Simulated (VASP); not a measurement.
# LuP (Fm-3m) in VASP: notebook

Runs on LuP. Level: r2SCAN. Tasks: single point, relaxation of cell and atoms.

Everything below comes from runs of VASP 6.6.1. Logs are shortened: lines on timing, memory, paths and dates and some standing lists are left out, and cuts for length are marked.

### 1 The cell of the first run

It takes space group Fm-3m (No. 225, cubic). Conventional cell: a = 5.519 Å, b = 5.519 Å, c = 5.519 Å, α = 90.00°, β = 90.00°, γ = 90.00°. Lu (site symmetry m-3m) has 6 P at 2.76 Å within 3.6 Å. P (site symmetry m-3m) has 6 Lu at 2.76 Å within 3.6 Å.

### 2 Single point, r2SCAN

The input, POSCAR:

```
LuP
1.0
    0.0000000000      2.7596432514      2.7596432514
    2.7596432514      0.0000000000      2.7596432514
    2.7596432514      2.7596432514      0.0000000000
Lu P
1 1
Direct
    0.0000000000      0.0000000000      0.0000000000
    0.5000000000      0.5000000000      0.5000000000
```

The input, INCAR.step1:

```
SYSTEM = LuP
ALGO = Normal ; EDIFF = 1E-4
ENCUT = 520 ; GGA = PE
ISMEAR = 0 ; LASPH = .True.
LCHARG = .False. ; LREAL = .False.
LWAVE = .True. ; NBANDS = 22
NELM = 100 ; PREC = Accurate
SIGMA = 0.1
```

The input, INCAR.step2:

```
SYSTEM = LuP
ALGO = Normal ; EDIFF = 1E-7
ENCUT = 520 ; ISIF = 2
ISMEAR = 0 ; ISTART = 1
LASPH = .True. ; LCHARG = .False.
LMIXTAU = .True. ; LREAL = .False.
LWAVE = .False. ; METAGGA = R2SCAN
NBANDS = 22 ; NELM = 100
PREC = Accurate ; SIGMA = 0.1
```

The input, KPOINTS:

```
k-points
0
Gamma
  14 14 14
  0 0 0
```

Potentials or basis: VASP PAW PBE potentials, release 64 (Lu, P).

Launch:

```sh
$ cat potpaw_PBE.64/Lu/POTCAR potpaw_PBE.64/P/POTCAR > POTCAR
$ cp INCAR.step1 INCAR
$ mpirun -np 1 vasp_std > vasp.out
$ cp INCAR.step2 INCAR
$ mpirun -np 1 vasp_std > vasp.out
```

OUTCAR:

```text
SYSTEM = LuP
   EDIFF = 1E-7
   ENCUT = 520
   ISIF = 2
   ISMEAR = 0
   ISTART = 1
   LASPH = .True.
   LREAL = .False.
   METAGGA = R2SCAN
   NELM = 100
   PREC = Accurate

 ion  position               nearest neighbor table
   1  0.000  0.000  0.000-   2 2.76   2 2.76   2 2.76   2 2.76   2 2.76   2 2.76
   2  0.500  0.500  0.500-   1 2.76   1 2.76   1 2.76   1 2.76   1 2.76   1 2.76

  LATTYP: Found a face centered cubic cell.
 ALAT       =     5.5192865028

  Lattice vectors:

 A1 = (   0.0000000000,   2.7596432514,   2.7596432514)
 A2 = (   2.7596432514,   0.0000000000,   2.7596432514)
 A3 = (   2.7596432514,   2.7596432514,   0.0000000000)

Analysis of symmetry for initial positions (statically):
=====================================================================
 Subroutine PRICEL returns:
 Original cell was already a primitive cell.

 Routine SETGRP: Setting up the symmetry group for a
 face centered cubic supercell.

 Subroutine GETGRP returns: Found 48 space group operations
 (whereof 48 operations were pure point group operations)
 out of a pool of 48 trial point group operations.

The static configuration has the point symmetry O_h .

Analysis of symmetry for dynamics (positions and initial velocities):
=====================================================================
 Subroutine PRICEL returns:
 Original cell was already a primitive cell.

 Routine SETGRP: Setting up the symmetry group for a
 face centered cubic supercell.

 Subroutine GETGRP returns: Found 48 space group operations
 (whereof 48 operations were pure point group operations)
 out of a pool of 48 trial point group operations.

The dynamic configuration has the point symmetry O_h .

 Subroutine INISYM returns: Found 48 space group operations
 (whereof 48 operations are pure point group operations),
 and found     1 'primitive' translations

----------------------------------------------------------------------------------------

                                     Primitive cell

  volume of cell :      42.0328

  direct lattice vectors                    reciprocal lattice vectors
     0.000000000  2.759643251  2.759643251    -0.181182839  0.181182839  0.181182839
     2.759643251  0.000000000  2.759643251     0.181182839 -0.181182839  0.181182839
     2.759643251  2.759643251  0.000000000     0.181182839  0.181182839 -0.181182839

  length of vectors
     3.902724913  3.902724913  3.902724913     0.313817883  0.313817883  0.313817883

  position of ions in fractional coordinates (direct lattice)
     0.000000000  0.000000000  0.000000000
     0.500000000  0.500000000  0.500000000

  ion indices of the primitive-cell ions
   primitive index   ion index
                 1           1
                 2           2

----------------------------------------------------------------------------------------

 KPOINTS: k-points

Automatic generation of k-mesh.
 Grid dimensions read from file:
 generate k-points for:   14   14   14

 Generating k-lattice:

  Cartesian coordinates                     Fractional coordinates (reciprocal lattice)
    -0.012941631  0.012941631  0.012941631     0.071428571  0.000000000  0.000000000
     0.012941631 -0.012941631  0.012941631     0.000000000  0.071428571  0.000000000
     0.012941631  0.012941631 -0.012941631     0.000000000  0.000000000  0.071428571

  Length of vectors
     0.022415563  0.022415563  0.022415563

  Shift w.r.t. Gamma in fractional coordinates (k-lattice)
     0.000000000  0.000000000  0.000000000

 Subroutine IBZKPT returns following result:
 ===========================================

 Found    104 irreducible k-points:

 Following reciprocal coordinates:
            Coordinates               Weight
  0.000000  0.000000  0.000000      1.000000
  0.071429  0.000000  0.000000      8.000000
  0.142857  0.000000  0.000000      8.000000
  0.214286  0.000000  0.000000      8.000000
  0.285714  0.000000  0.000000      8.000000
  0.357143  0.000000  0.000000      8.000000
[... 16 lines left out ...]
  0.214286  0.142857  0.000000     24.000000
  0.285714  0.142857  0.000000     24.000000
 [... further k-points ...]
   k-points           NKPTS =    104   k-points in BZ     NKDIM =    104   number of bands    NBANDS=     22
   number of dos      NEDOS =    301   number of ions     NIONS =      2
   total plane-waves  NPLWV =  27000
   dimension x,y,z NGX =    30 NGY =   30 NGZ =   30
   dimension x,y,z NGXF=    60 NGYF=   60 NGZF=   60
   ions per type =               1   1
   NGX,Y,Z   is equivalent  to a cutoff of  12.78, 12.78, 12.78 a.u.
   NGXF,Y,Z  is equivalent  to a cutoff of  25.56, 25.56, 25.56 a.u.
 SYSTEM =  LuP
   PREC   = accura    normal or accurate (medium, high low for compatibility)
   ISTART =      1    job   : 0-new  1-cont  2-samecut
   ICHARG =      0    charge: 1-file 2-atom 10-const
   ISPIN  =      1    spin polarized calculation?
   LNONCOLLINEAR =      F non collinear calculations
   LSORBIT =      F    spin-orbit coupling
   LASPH  =      T    aspherical Exc in radial PAW
   ENCUT  =  520.0 eV  38.22 Ry    6.18 a.u.   7.26  7.26  7.26*2*pi/ulx,y,z
   NELM   =    100;   NELMIN=  2; NELMDL=  0     # of ELM steps
   EDIFF  = 0.1E-06   stopping-criterion for ELM
   LREAL  =      F    real-space projection
   EDIFFG = 0.1E-05   stopping-criterion for IOM
   NSW    =      0    number of steps for IOM
   IBRION =     -1    ionic relax: 0-MD 1-quasi-New 2-CG
   NFREE  =      0    steps in history (QN), initial steepest desc. (CG)
   ISIF   =      2    stress and relaxation
   ISYM   =      2    0-nonsym 1-usesym 2-fastsym
   POTIM  = 0.5000    time-step for ionic-motion
   TEBEG  =    0.0;   TEEND  =   0.0 temperature during run
   PSTRESS=    0.0 pullay stress
   NELECT =      30.0000    total number of electrons
   NUPDOWN=      -1.0000    fix difference up-down
   EMIN   =  10.00;   EMAX   =-10.00  energy-range for DOS
   EFERMI =   0.00;   METHOD = LEGACY
   ISMEAR =     0;   SIGMA  =   0.10  broadening in eV -4-tet -1-fermi 0-gaus
   EFERMI_NEDOS =   21; number of points for ismear=-14 and -15
   IALGO  =     38    algorithm
   IMIX   =      4    mixing-type and parameters
     AMIX     =   0.40;   BMIX     =  1.00
     AMIX_MAG =   1.60;   BMIX_MAG =  1.00
  volume/ion in A,a.u.               =      21.02       141.83
  Fermi-wavevector in a.u.,A,eV,Ry     =   1.463027  2.764720 29.122559  2.140448
  Thomas-Fermi vector in A             =   2.579170
   LORBIT       =      0    0 simple, 1 ext, 2 COOP (PROOUT), +10 PAW based schemes
   METAGGA = R2SCAN    functional components
   LHFCALC =     F    Hartree Fock is set to
   AEXX    =    0.0000 exact exchange contribution
   IVDW    =     0    specifies the selected vdW correction
   LEPSILON=     F    determine dielectric tensor
   LRPA    =     F    only Hartree local field effects (RPA)
 non-spin polarized calculation
 Gauss-broadening in eV      SIGMA  =   0.10
  energy-cutoff  :      520.00
  volume of cell :       42.03
 maximum number of plane-waves:      1158
 NGX is ok and might be reduce to    30
   NGX = 15   NGY = 15   NGZ = 15

 number of electron      29.9999996 magnetization

 Free energy of the ion-electron system (eV)
  ---------------------------------------------------
  ext. energy  EPLUGINS =         0.00000000
  ---------------------------------------------------
  free energy    TOTEN  =       -50.62753105 eV

  energy without entropy =      -50.62660770  energy(sigma->0) =      -50.62706938

 E-fermi :   4.1948     XC(G=0): -11.6734

 val. band max:        4.0623020132   @ k =   0.3571   0.3571   0.0000
 cond. band min:       4.1952213959   @ k =   0.5000   0.4286   0.0000
 fundamental gap:      0.1329193827
 Fermi energy:         4.1947996218

 k-point     1 :       0.0000    0.0000    0.0000
  band No.  band energies     occupation
      1     -53.3087      2.00000
      2     -23.2724      2.00000
      3     -23.2723      2.00000
      4     -23.2723      2.00000
      5      -7.5050      2.00000
      6      -0.6303      2.00000
[... 14 lines left out ...]
     21       9.2517      0.00000
     22      13.5936      0.00000

 k-point     2 :       0.0714    0.0000    0.0000
  band No.  band energies     occupation
      1     -53.3084      2.00000
      2     -23.2819      2.00000
      3     -23.2734      2.00000
      4     -23.2733      2.00000
      5      -7.4306      2.00000
      6      -0.6327      2.00000
[... 14 lines left out ...]
     21       9.5970      0.00000
     22      13.8354      0.00000

 k-point     3 :       0.1429    0.0000    0.0000
  band No.  band energies     occupation
      1     -53.3076      2.00000
      2     -23.3084      2.00000
      3     -23.2761      2.00000
      4     -23.2760      2.00000
      5      -7.2138      2.00000
      6      -0.6402      2.00000
[... 14 lines left out ...]
     21      10.4585      0.00000
     22      14.4566      0.00000

 k-point     4 :       0.2143    0.0000    0.0000
  band No.  band energies     occupation
      1     -53.3064      2.00000
      2     -23.3464      2.00000
      3     -23.2800      2.00000
      4     -23.2799      2.00000
      5      -6.8738      2.00000
      6      -0.6531      2.00000
[... 14 lines left out ...]
     21      11.4401      0.00000
     22      14.7600      0.00000

 k-point     5 :       0.2857    0.0000    0.0000
  band No.  band energies     occupation
      1     -53.3051      2.00000
      2     -23.3880      2.00000
      3     -23.2843      2.00000
      4     -23.2842      2.00000
      5      -6.4462      2.00000
      6      -0.6752      2.00000
[... 14 lines left out ...]
     21      11.8146      0.00000
     22      14.5757      0.00000

 k-point     6 :       0.3571    0.0000    0.0000
  band No.  band energies     occupation
      1     -53.3039      2.00000
      2     -23.4251      2.00000
      3     -23.2882      2.00000
      4     -23.2881      2.00000
      5      -5.9915      2.00000
      6      -0.7293      2.00000
[... 14 lines left out ...]
     21      11.4770      0.00000
     22      14.2298      0.00000

 k-point     7 :       0.4286    0.0000    0.0000
  band No.  band energies     occupation
      1     -53.3031      2.00000
      2     -23.4505      2.00000
      3     -23.2909      2.00000
      4     -23.2908      2.00000
      5      -5.6132      2.00000
      6      -0.9148      2.00000
[... 324 lines left out ...]
      6      -0.6428      2.00000
[... 14 lines left out ...]
     21      11.0873      0.00000
     22      14.8208      0.00000

 k-point    21 :      -0.0714    0.0714    0.0000
  band No.  band energies     occupation
      1     -53.3079      2.00000
      2     -23.2949      2.00000
      3     -23.2787      2.00000
      4     -23.2733      2.00000
      5      -7.3100      2.00000
      6      -0.6351      2.00000
[... 14 lines left out ...]
     21      10.1504      0.00000
     22      14.2092      0.00000

 k-point    22 :       0.1429    0.1429    0.0000
  band No.  band energies     occupation
      1     -53.3072      2.00000
      2     -23.3058      2.00000
      3     -23.2843      2.00000
      4     -23.2842      2.00000
      5      -7.1363      2.00000
      6      -0.6284      2.00000
[... 14 lines left out ...]
     21      11.3214      0.00000
     22      14.7718      0.00000

 k-point    23 :       0.2143    0.1429    0.0000
  band No.  band energies     occupation
      1     -53.3063      2.00000
      2     -23.3299      2.00000
      3     -23.2900      2.00000
      4     -23.2879      2.00000
      5      -6.9094      2.00000
      6      -0.6330      2.00000
[... 14 lines left out ...]
     21      12.3093      0.00000
     22      15.2582      0.00000

 k-point    24 :       0.2857    0.1429    0.0000
  band No.  band energies     occupation
      1     -53.3052      2.00000
      2     -23.3636      2.00000
      3     -23.2953      2.00000
      4     -23.2921      2.00000
      5      -6.5853      2.00000
      6      -0.6434      2.00000
[... 14 lines left out ...]
     21      12.7523      0.00000
     22      14.7057      0.00000

 [... further k-points ...]

------------------------ aborting loop because EDIFF is reached ----------------------------------------

  FORCE on cell =-STRESS in cart. coord.  units (eV):
  Direction    XX          YY          ZZ          XY          YZ          ZX
  --------------------------------------------------------------------------------------
  -------------------------------------------------------------------------------------
  Total        0.1240812      0.1240812      0.1240812      0.0000000      0.0000000      0.0000000
  in kB        4.7296353      4.7296353      4.7296353      0.0000000      0.0000000      0.0000000
  external PRESSURE =       4.7296353 kB  Pullay stress =       0.0000000 kB

 VOLUME and BASIS-vectors are now :
 -----------------------------------------------------------------------------
  energy-cutoff  :      520.00
  volume of cell :       42.03
      direct lattice vectors                 reciprocal lattice vectors
     0.000000000  2.759643251  2.759643251    -0.181182839  0.181182839  0.181182839
     2.759643251  0.000000000  2.759643251     0.181182839 -0.181182839  0.181182839
     2.759643251  2.759643251  0.000000000     0.181182839  0.181182839 -0.181182839

 POSITION                                       TOTAL-FORCE (eV/Angst)
 -----------------------------------------------------------------------------------
      0.00000      0.00000      0.00000         0.000000      0.000000      0.000000
      2.75964      2.75964      2.75964        -0.000000     -0.000000     -0.000000
 -----------------------------------------------------------------------------------
    total drift:                               -0.000000      0.000000      0.000000

  FREE ENERGIE OF THE ION-ELECTRON SYSTEM (eV)
  ---------------------------------------------------
  free  energy   TOTEN  =       -50.6275310508 eV

  energy  without entropy=      -50.6266077042  energy(sigma->0) =      -50.62706938
```

Wall time 11 min (1 thread of Intel Xeon Platinum 8488C (Sapphire Rapids), shared host); peak memory 0.25 GiB.

What came out:

```
Free energy            : -50.6275 eV
Pressure               : 0.5 GPa
Band gap on the k mesh : zero (band 15 reaches 4.61 eV, above the bottom of band 16 at 3.75 eV)
```

Caveat: the PAW data sets were made with another functional, which shifts forces and pressure a little; spin-orbit coupling is left out, which moves the levels of the heavy elements.

### 3 Relaxation of cell and atoms, r2SCAN

This run uses another cell than the first one, of 21.07 Å³/atom, 1.002 times its volume.

The input, POSCAR:

```
LuP
1.0
    0.0000000000      2.7618574834      2.7618574834
    2.7618574834      0.0000000000      2.7618574834
    2.7618574834      2.7618574834      0.0000000000
Lu P
1 1
Direct
    0.0000000000      0.0000000000      0.0000000000
    0.5000000000      0.5000000000      0.5000000000
```

The input, INCAR.step1:

```
  PREC = Accurate
  ENCUT = 600
  ISMEAR = 0
  SIGMA = 0.1
  LREAL = False
  LASPH = True
  NELM = 100
  GGA = PE
  ALGO = Normal
  EDIFF = 1E-4
  LWAVE = True
  LCHARG = False
```

The input, INCAR.step2:

```
  PREC = Accurate
  ENCUT = 600
  EDIFF = 1E-6
  ISMEAR = 0
  SIGMA = 0.1
  LREAL = False
  LASPH = True
  NELM = 100
  ALGO = Normal
  ISIF = 3
  LWAVE = False
  LCHARG = False
  METAGGA = R2SCAN
  LMIXTAU = True
  IBRION = 2
  NSW = 100
  EDIFFG = -0.005
  ISTART = 1
```

The input, KPOINTS:

```
regular mesh
0
Gamma
  14 14 14
```

Potentials or basis: VASP PAW PBE potentials, release 64 (Lu, P).

Launch:

```sh
$ cat potpaw_PBE.64/Lu/POTCAR potpaw_PBE.64/P/POTCAR > POTCAR
$ cp INCAR.step1 INCAR
$ mpirun -np 1 vasp_std > vasp.out
$ cp INCAR.step2 INCAR
$ mpirun -np 1 vasp_std > vasp.out
```

It took 25 min on 1 thread of Intel Xeon Platinum 8488C (Sapphire Rapids), shared host; peak memory 0.28 GiB.

It converged, with:

| Quantity | Value |
| --- | --- |
| Free energy | -50.6288 eV |
| Relaxed volume | 21.15 Å³/atom |
| Relaxed cell | a = 3.911 Å, b = 3.911 Å, c = 3.911 Å, α = 60.00°, β = 60.00°, γ = 60.00° |
| Space group after relaxing (to 0.05 Å) | Fm-3m (No. 225) |
| Energy gained by relaxing | 0.2 meV/atom |
| Ionic steps | 4 |
| Pressure after relaxing | 0.0 GPa |
| Band gap on the k mesh | zero (band 15 reaches 4.56 eV, above the bottom of band 16 at 3.73 eV) |

The path:
| step | energy change (eV) | largest force (eV/Å) | pressure (GPa) | volume (Å³) |
| --- | --- | --- | --- | --- |
| 1 | 0.0000 | 0.0000 | 0.41 | 42.13 |
| 2 | -0.0003 | 0.0000 | -0.38 | 42.47 |
| 3 | -0.0004 | 0.0000 | -0.18 | 42.38 |
| 4 | -0.0004 | 0.0000 | -0.01 | 42.31 |

Final structure:
```
CELL_PARAMETERS angstrom
0.00000 2.76559 2.76559
2.76559 0.00000 2.76559
2.76559 2.76559 0.00000
ATOMIC_POSITIONS crystal
Lu 0.00000 0.00000 0.00000
P 0.50000 0.50000 0.50000
```

Levels at points of the mesh, in eV from the Fermi level:
```tsv
k point	band 13	band 14	band 15	band 16	band 17	band 18
(0.00, 0.00, 0.00)	0.40	0.40	0.40	1.77	1.77	1.77
(0.50, 0.00, 0.00)	-4.72	-2.36	-2.36	4.34	5.02	5.02
(0.50, 0.50, 0.00)	-3.41	-1.01	-1.01	-0.43	3.70	3.83
```

Caveat: the PAW data sets were made with another functional, which shifts forces and pressure a little; spin-orbit coupling is left out, which moves the levels of the heavy elements.
